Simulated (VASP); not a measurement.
# SmSb (Fm-3m) in VASP: notebook

One crystal, SmSb, is run at these levels: PBEsol+D3(BJ)+U, r2SCAN+U; tasks: phonons, electrostatic potential.

Everything below comes from runs of VASP 6.6.1. Logs are shortened: lines on timing, memory, paths and dates and some standing lists are left out, and cuts for length are marked.

### 1 The crystal as given

The structure is cubic, space group Fm-3m (No. 225). Conventional cell: a = 6.268 Å, b = 6.268 Å, c = 6.268 Å, α = 90.00°, β = 90.00°, γ = 90.00°. Sm (site symmetry m-3m) is surrounded by 6 Sb at 3.13 Å. Around Sb (site symmetry m-3m) lie 6 Sm at 3.13 Å.

### 2 Phonons, PBEsol+D3(BJ)+U, collinear spin, antiferromagnetic start

Contents of POSCAR:

```
SmSb
1.0
    6.2680000000      3.1340000000      3.1340000000
    3.1340000000      6.2680000000      3.1340000000
    3.1340000000      3.1340000000      6.2680000000
Sm Sb
2 2
Direct
    0.2500000000      0.2500000000      0.2500000000
    0.7500000000      0.7500000000      0.7500000000
    0.0000000000      0.0000000000      0.0000000000
    0.5000000000      0.5000000000      0.5000000000
```

Contents of INCAR.step1:

```
PREC = Accurate
ENCUT = 600
EDIFF = 1E-8
ISMEAR = -1
SIGMA = 0.02
LREAL = False
LASPH = True
NELM = 120
ALGO = Normal
ISIF = 3
LWAVE = False
LCHARG = False
ISPIN = 2
MAGMOM = 5 -5 0 0
LORBIT = 11
LMAXMIX = 6
LDAU = True
LDAUTYPE = 1
LDAUL = 3 -1
LDAUU = 5 0
LDAUJ = 0.5 0
LDAUPRINT = 1
GGA = PS
IVDW = 12
IBRION = 2
NSW = 40
EDIFFG = -0.002
```

Contents of INCAR.step2:

```
PREC = Accurate
ENCUT = 600
EDIFF = 1E-8
ISMEAR = -1
SIGMA = 0.02
LREAL = False
LASPH = True
NELM = 120
ALGO = Normal
ISIF = 2
LWAVE = False
LCHARG = False
ISPIN = 2
MAGMOM = 5 -5 0 0
LORBIT = 11
LMAXMIX = 6
LDAU = True
LDAUTYPE = 1
LDAUL = 3 -1
LDAUU = 5 0
LDAUJ = 0.5 0
LDAUPRINT = 1
GGA = PS
IVDW = 12
IBRION = 6
NFREE = 2
POTIM = 0.015
NSW = 1
```

Contents of KPOINTS:

```
Automatic mesh
0
Gamma
  7 7 7
```

Potentials or basis: VASP PAW PBE potentials, release 64 (Sm_3, Sb), 4f in core.

The run is started by

```
$ cat potpaw_PBE.64/Sm_3/POTCAR potpaw_PBE.64/Sb/POTCAR > POTCAR
$ cp INCAR.step1 INCAR
$ mpirun -np 1 vasp_std > vasp.out
$ cp CONTCAR POSCAR
$ cp INCAR.step2 INCAR
$ mpirun -np 1 vasp_std > vasp.out
```

OUTCAR:

```text
PREC = Accurate
   ENCUT = 600
   EDIFF = 1E-8
   ISMEAR = -1
   LREAL = False
   LASPH = True
   NELM = 120
   ISIF = 2
   ISPIN = 2
   LORBIT = 11
   GGA = PS
   IVDW = 12
   IBRION = 6
   NFREE = 2
   POTIM = 0.015
   NSW = 1
 IVDW          = 12

 ion  position               nearest neighbor table
   1  0.250  0.250  0.250-   3 3.07   4 3.07   3 3.07   3 3.07   4 3.07   4 3.07
   2  0.750  0.750  0.750-   4 3.07   3 3.07   4 3.07   4 3.07   3 3.07   3 3.07
   3  0.000  0.000  0.000-   2 3.07   1 3.07   2 3.07   2 3.07   1 3.07   1 3.07
   4  0.500  0.500  0.500-   1 3.07   2 3.07   1 3.07   1 3.07   2 3.07   2 3.07

  LATTYP: Found a trigonal (rhomboedric) cell.
 ALAT       =     7.4960725001
 COS(alpha) =     0.8316401127

  Lattice vectors:

 A1 = (   6.1282630951,   3.0524985147,   3.0524985147)
 A2 = (   3.0524985147,   6.1282630951,   3.0524985147)
 A3 = (   3.0524985147,   3.0524985147,   6.1282630951)

Analysis of symmetry for initial positions (statically):
=====================================================================
 Subroutine PRICEL returns following result:

  LATTYP: Found a trigonal (rhomboedric) cell.
 ALAT       =     4.3333520061
 COS(alpha) =     0.4961999053
[... 12 lines left out ...]
 Subroutine GETGRP returns: Found 12 space group operations
 (whereof 12 operations were pure point group operations)
 out of a pool of 12 trial point group operations.

The static configuration has the point symmetry D_3d.

Analysis of symmetry for dynamics (positions and initial velocities):
=====================================================================
 Subroutine PRICEL returns following result:

  LATTYP: Found a trigonal (rhomboedric) cell.
 ALAT       =     4.3333520061
 COS(alpha) =     0.4961999053
[... 12 lines left out ...]
 Subroutine GETGRP returns: Found 12 space group operations
 (whereof 12 operations were pure point group operations)
 out of a pool of 12 trial point group operations.

The dynamic configuration has the point symmetry D_3d.

Analysis of structural, dynamic, and magnetic symmetry:
=====================================================================
 Subroutine PRICEL returns following result:

  LATTYP: Found a trigonal (rhomboedric) cell.
 ALAT       =     4.3333520061
 COS(alpha) =     0.4961999053
[... 12 lines left out ...]
 Subroutine GETGRP returns: Found 12 space group operations
 (whereof 12 operations were pure point group operations)
 out of a pool of 12 trial point group operations.

The overall configuration has the point symmetry D_3d.

 Subroutine INISYM returns: Found 12 space group operations
 (whereof 12 operations are pure point group operations),
 and found     2 'primitive' translations

----------------------------------------------------------------------------------------

                                     Primitive cell

  volume of cell :      57.8653

  direct lattice vectors                    reciprocal lattice vectors
     3.064131548  3.064131548 -0.011633033     0.162870376  0.162870376 -0.162252036
    -0.011633033  3.064131548  3.064131548    -0.162252036  0.162870376  0.162870376
     3.064131548 -0.011633033  3.064131548     0.162870376 -0.162252036  0.162870376

  length of vectors
     4.333352006  4.333352006  4.333352006     0.281743220  0.281743220  0.281743220

[... 347 lines left out ...]
  o =  0.0000  v =  0.0000  0.0000  0.0000  0.0000  0.0000  0.0000  0.0000  0.0000  0.0000  0.0000  1.0000  0.0000  0.0000  0.0000      0.0000  0.0000  0.0000  0.0000  0.0000  0.0000  0.0000  0.0000  0.0000  0.0000  0.0000  0.0000  0.0000  0.0000
  o =  0.0000  v =  0.0000  0.0000  0.0000  0.0000  0.0000  0.0000  0.0000  0.0000  0.0000  0.0000  0.0000  1.0000  0.0000  0.0000      0.0000  0.0000  0.0000  0.0000  0.0000  0.0000  0.0000  0.0000  0.0000  0.0000  0.0000  0.0000  0.0000  0.0000
  o =  0.0000  v =  0.0000  0.0000  0.0000  0.0000  0.0000  0.0000  0.0000  0.0000  0.0000  0.0000  0.0000  0.0000  1.0000  0.0000      0.0000  0.0000  0.0000  0.0000  0.0000  0.0000  0.0000  0.0000  0.0000  0.0000  0.0000  0.0000  0.0000  0.0000
  o =  0.0000  v =  0.0000  0.0000  0.0000  0.0000  0.0000  0.0000  0.0000  0.0000  0.0000  0.0000  0.0000  0.0000  0.0000  1.0000      0.0000  0.0000  0.0000  0.0000  0.0000  0.0000  0.0000  0.0000  0.0000  0.0000  0.0000  0.0000  0.0000  0.0000

atom =   2  type =  1  l = 3

 onsite density matrix

spin component  1

  0.0000  0.0000  0.0000  0.0000  0.0000  0.0000  0.0000
  0.0000  0.0000  0.0000  0.0000  0.0000  0.0000  0.0000
  0.0000  0.0000  0.0000  0.0000  0.0000  0.0000  0.0000
  0.0000  0.0000  0.0000  0.0000  0.0000  0.0000  0.0000
  0.0000  0.0000  0.0000  0.0000  0.0000  0.0000  0.0000
  0.0000  0.0000  0.0000  0.0000  0.0000  0.0000  0.0000
  0.0000  0.0000  0.0000  0.0000  0.0000  0.0000  0.0000

spin component  2

  0.0000  0.0000  0.0000  0.0000  0.0000  0.0000  0.0000
  0.0000  0.0000  0.0000  0.0000  0.0000  0.0000  0.0000
  0.0000  0.0000  0.0000  0.0000  0.0000  0.0000  0.0000
  0.0000  0.0000  0.0000  0.0000  0.0000  0.0000  0.0000
  0.0000  0.0000  0.0000  0.0000  0.0000  0.0000  0.0000
  0.0000  0.0000  0.0000  0.0000  0.0000  0.0000  0.0000
  0.0000  0.0000  0.0000  0.0000  0.0000  0.0000  0.0000

 occupancies and eigenvectors

  o =  0.0000  v =  1.0000  0.0000  0.0000  0.0000  0.0000  0.0000  0.0000  0.0000  0.0000  0.0000  0.0000  0.0000  0.0000  0.0000      0.0000  0.0000  0.0000  0.0000  0.0000  0.0000  0.0000  0.0000  0.0000  0.0000  0.0000  0.0000  0.0000  0.0000
  o =  0.0000  v =  0.0000  1.0000  0.0000  0.0000  0.0000  0.0000  0.0000  0.0000  0.0000  0.0000  0.0000  0.0000  0.0000  0.0000      0.0000  0.0000  0.0000  0.0000  0.0000  0.0000  0.0000  0.0000  0.0000  0.0000  0.0000  0.0000  0.0000  0.0000
  o =  0.0000  v =  0.0000  0.0000  1.0000  0.0000  0.0000  0.0000  0.0000  0.0000  0.0000  0.0000  0.0000  0.0000  0.0000  0.0000      0.0000  0.0000  0.0000  0.0000  0.0000  0.0000  0.0000  0.0000  0.0000  0.0000  0.0000  0.0000  0.0000  0.0000
  o =  0.0000  v =  0.0000  0.0000  0.0000  1.0000  0.0000  0.0000  0.0000  0.0000  0.0000  0.0000  0.0000  0.0000  0.0000  0.0000      0.0000  0.0000  0.0000  0.0000  0.0000  0.0000  0.0000  0.0000  0.0000  0.0000  0.0000  0.0000  0.0000  0.0000
  o =  0.0000  v =  0.0000  0.0000  0.0000  0.0000  1.0000  0.0000  0.0000  0.0000  0.0000  0.0000  0.0000  0.0000  0.0000  0.0000      0.0000  0.0000  0.0000  0.0000  0.0000  0.0000  0.0000  0.0000  0.0000  0.0000  0.0000  0.0000  0.0000  0.0000
  o =  0.0000  v =  0.0000  0.0000  0.0000  0.0000  0.0000  1.0000  0.0000  0.0000  0.0000  0.0000  0.0000  0.0000  0.0000  0.0000      0.0000  0.0000  0.0000  0.0000  0.0000  0.0000  0.0000  0.0000  0.0000  0.0000  0.0000  0.0000  0.0000  0.0000
  o =  0.0000  v =  0.0000  0.0000  0.0000  0.0000  0.0000  0.0000  1.0000  0.0000  0.0000  0.0000  0.0000  0.0000  0.0000  0.0000      0.0000  0.0000  0.0000  0.0000  0.0000  0.0000  0.0000  0.0000  0.0000  0.0000  0.0000  0.0000  0.0000  0.0000
  o =  0.0000  v =  0.0000  0.0000  0.0000  0.0000  0.0000  0.0000  0.0000  1.0000  0.0000  0.0000  0.0000  0.0000  0.0000  0.0000      0.0000  0.0000  0.0000  0.0000  0.0000  0.0000  0.0000  0.0000  0.0000  0.0000  0.0000  0.0000  0.0000  0.0000
  o =  0.0000  v =  0.0000  0.0000  0.0000  0.0000  0.0000  0.0000  0.0000  0.0000  1.0000  0.0000  0.0000  0.0000  0.0000  0.0000      0.0000  0.0000  0.0000  0.0000  0.0000  0.0000  0.0000  0.0000  0.0000  0.0000  0.0000  0.0000  0.0000  0.0000
  o =  0.0000  v =  0.0000  0.0000  0.0000  0.0000  0.0000  0.0000  0.0000  0.0000  0.0000  1.0000  0.0000  0.0000  0.0000  0.0000      0.0000  0.0000  0.0000  0.0000  0.0000  0.0000  0.0000  0.0000  0.0000  0.0000  0.0000  0.0000  0.0000  0.0000
  o =  0.0000  v =  0.0000  0.0000  0.0000  0.0000  0.0000  0.0000  0.0000  0.0000  0.0000  0.0000  1.0000  0.0000  0.0000  0.0000      0.0000  0.0000  0.0000  0.0000  0.0000  0.0000  0.0000  0.0000  0.0000  0.0000  0.0000  0.0000  0.0000  0.0000
  o =  0.0000  v =  0.0000  0.0000  0.0000  0.0000  0.0000  0.0000  0.0000  0.0000  0.0000  0.0000  0.0000  1.0000  0.0000  0.0000      0.0000  0.0000  0.0000  0.0000  0.0000  0.0000  0.0000  0.0000  0.0000  0.0000  0.0000  0.0000  0.0000  0.0000
  o =  0.0000  v =  0.0000  0.0000  0.0000  0.0000  0.0000  0.0000  0.0000  0.0000  0.0000  0.0000  0.0000  0.0000  1.0000  0.0000      0.0000  0.0000  0.0000  0.0000  0.0000  0.0000  0.0000  0.0000  0.0000  0.0000  0.0000  0.0000  0.0000  0.0000
  o =  0.0000  v =  0.0000  0.0000  0.0000  0.0000  0.0000  0.0000  0.0000  0.0000  0.0000  0.0000  0.0000  0.0000  0.0000  1.0000      0.0000  0.0000  0.0000  0.0000  0.0000  0.0000  0.0000  0.0000  0.0000  0.0000  0.0000  0.0000  0.0000  0.0000

 number of electron      32.0000000 magnetization      -0.0000000

 Free energy of the ion-electron system (eV)
  ---------------------------------------------------
  ext. energy  EPLUGINS =         0.00000000
  ---------------------------------------------------
  free energy    TOTEN  =       -24.01787486 eV

  energy without entropy =      -24.01579748  energy(sigma->0) =      -24.01683617

 E-fermi :   5.0826     XC(G=0): -10.1518

 val. band max:        5.0702130218   @ k =  -0.0000   0.1429  -0.0000
 cond. band min:       5.0937068618   @ k =   0.2857   0.1429   0.1429
 fundamental gap:      0.0234938400
 Fermi energy:         5.0825781093

 spin component 1

 k-point     1 :       0.0000    0.0000    0.0000
  band No.  band energies     occupation
      1     -35.7412      1.00000
      2     -35.7250      1.00000
      3     -15.3676      1.00000
      4     -15.1401      1.00000
      5     -15.1391      1.00000
      6     -15.1278      1.00000
[... 1134 lines left out ...]
  FREE ENERGIE OF THE ION-ELECTRON SYSTEM (eV)
  ---------------------------------------------------
  free  energy   TOTEN  =       -26.0142165947 eV

  energy  without entropy=      -26.0121392103  energy(sigma->0) =      -26.01317790

 INTERNAL STRAIN TENSORS FROM DISPLACED ATOMS
 ============================================

 INTERNAL STRAIN TENSOR FOR ION    1 for displacements in x,y,z  (eV/Angst):
          X           Y           Z          XY          YZ          ZX
  --------------------------------------------------------------------------------
  x     0.00000     0.00000     0.00000     0.00000     0.00000     0.00000
  y     0.00000     0.00000     0.00000     0.00000     0.00000     0.00000
  z     0.00000     0.00000     0.00000     0.00000     0.00000     0.00000

 INTERNAL STRAIN TENSOR FOR ION    4 for displacements in x,y,z  (eV/Angst):
          X           Y           Z          XY          YZ          ZX
  --------------------------------------------------------------------------------
  x     0.00000     0.00000     0.00000     0.00000     0.00000     0.00000
  y     0.00000     0.00000     0.00000     0.00000     0.00000     0.00000
  z     0.00000     0.00000     0.00000     0.00000     0.00000     0.00000

 Eigenvectors and eigenvalues of the dynamical matrix
 ----------------------------------------------------

   1 f  =    4.772547 THz    29.986800 2PiTHz  159.195047 cm-1    19.737661 meV
             X         Y         Z           dx          dy          dz
      3.058315  3.058315  3.058315     0.202859    0.183214   -0.386074
      9.174945  9.174945  9.174945     0.202859    0.183214   -0.386074
      0.000000  0.000000  0.000000    -0.225385   -0.203559    0.428944
      6.116630  6.116630  6.116630    -0.225385   -0.203559    0.428944
[... 71 lines left out ...]
  12 f/i=    0.000713 THz     0.004479 2PiTHz    0.023776 cm-1     0.002948 meV
             X         Y         Z           dx          dy          dz
      3.058315  3.058315  3.058315    -0.303430   -0.303430   -0.303430
      9.174945  9.174945  9.174945    -0.303430   -0.303430   -0.303430
      0.000000  0.000000  0.000000    -0.273124   -0.273124   -0.273124
      6.116630  6.116630  6.116630    -0.273124   -0.273124   -0.273124

 ELASTIC MODULI CONTR FROM IONIC RELAXATION (kBar)
 Direction    XX          YY          ZZ          XY          YZ          ZX
 --------------------------------------------------------------------------------
 XX           0.0000      0.0000      0.0000      0.0000      0.0000      0.0000
 YY           0.0000      0.0000      0.0000      0.0000      0.0000      0.0000
 ZZ           0.0000      0.0000      0.0000      0.0000      0.0000      0.0000
 XY           0.0000      0.0000      0.0000      0.0000      0.0000      0.0000
 YZ           0.0000      0.0000      0.0000      0.0000      0.0000      0.0000
 ZX           0.0000      0.0000      0.0000      0.0000      0.0000      0.0000
 --------------------------------------------------------------------------------

 total charge

# of ion       s       p       d       tot
------------------------------------------
    1        2.132   5.943   0.977   9.052
    2        2.132   5.943   0.977   9.052
    3        1.127   1.454   0.017   2.597
    4        1.127   1.454   0.017   2.597
--------------------------------------------------
tot          6.518  14.794   1.987  23.299

 magnetization (x)

# of ion       s       p       d       tot
------------------------------------------
    1        0.000   0.000   0.000   0.000
    2       -0.000  -0.000  -0.000  -0.000
    3        0.000   0.000   0.000   0.000
    4        0.000   0.000   0.000   0.000
--------------------------------------------------
tot          0.000   0.000   0.000   0.000
```

Wall time 62 min (1 thread of Intel Xeon 6975P-C (Granite Rapids), shared host); peak memory 0.97 GiB.

What came out:

```
Relaxed volume                                          : 28.93 Å³/atom
Relaxed cell                                            : a = 7.496 Å, b = 7.496 Å, c = 7.496 Å, α = 33.73°, β = 33.73°, γ = 33.73°
Space group after relaxing (to 0.05 Å)                  : Fm-3m (No. 225)
Net moment                                              : 0.00 μB per cell
Valence electrons inside the program's atomic spheres   : Sm 9.05; Sb 2.60
Highest phonon frequency at Γ, LO-TO splitting left out : 159 cm⁻¹
Dispersion energy per atom                              : -0.499 eV
```

Step by step:
| step | energy change (eV) | largest force (eV/Å) | pressure (GPa) | volume (Å³) |
| --- | --- | --- | --- | --- |
| 1 | 0.0000 | 0.0000 | -3.76 | 123.13 |
| 2 | -0.0411 | 0.0000 | 3.35 | 110.70 |
| 3 | -0.0917 | 0.0000 | -0.01 | 115.75 |
| 4 | -0.0917 | 0.0000 | 0.07 | 115.61 |
| 5 | -0.0918 | 0.0000 | -0.05 | 115.81 |
| 6 | -0.0918 | 0.0000 | -0.05 | 115.81 |
| 7 | -0.0919 | 0.0000 | -0.03 | 115.78 |
| 8 | -0.0919 | 0.0000 | -0.01 | 115.75 |
| 9 | -0.0919 | 0.0000 | 0.03 | 115.69 |
| 10 | -0.0919 | 0.0000 | 0.00 | 115.73 |

Final structure:
```
CELL_PARAMETERS angstrom
6.12826 3.05250 3.05250
3.05250 6.12826 3.05250
3.05250 3.05250 6.12826
ATOMIC_POSITIONS crystal
Sm 0.25000 0.25000 0.25000
Sm 0.75000 0.75000 0.75000
Sb 0.00000 0.00000 0.00000
Sb 0.50000 0.50000 0.50000
```

Phonon frequencies in cm⁻¹ (negative: imaginary):
| q point | frequencies |
| --- | --- |
| (0.000, 0.000, 0.000) | 0 0 0 107 107 128 128 143 146 157 159 159 |

Eigenvalues of the final occupation matrices:
```csv
site,spin,trace,eigenvalues
site 1 f,1,0.00,0.00 0.00 0.00 0.00 0.00 0.00 0.00
site 1 f,2,0.00,0.00 0.00 0.00 0.00 0.00 0.00 0.00
site 2 f,1,0.00,0.00 0.00 0.00 0.00 0.00 0.00 0.00
site 2 f,2,0.00,0.00 0.00 0.00 0.00 0.00 0.00 0.00
```

Caveat: the magnetic or orbital state may not be the lowest; U is put on an f shell that these potentials keep in the core, so it has next to no effect; the PAW data sets were made with another functional, which shifts forces and pressure a little; spin-orbit coupling is left out, which moves the levels of the heavy elements; the 4f electrons are frozen in the core as for a trivalent ion, so they carry no moment and show no levels.

[end of part 1 of 2]
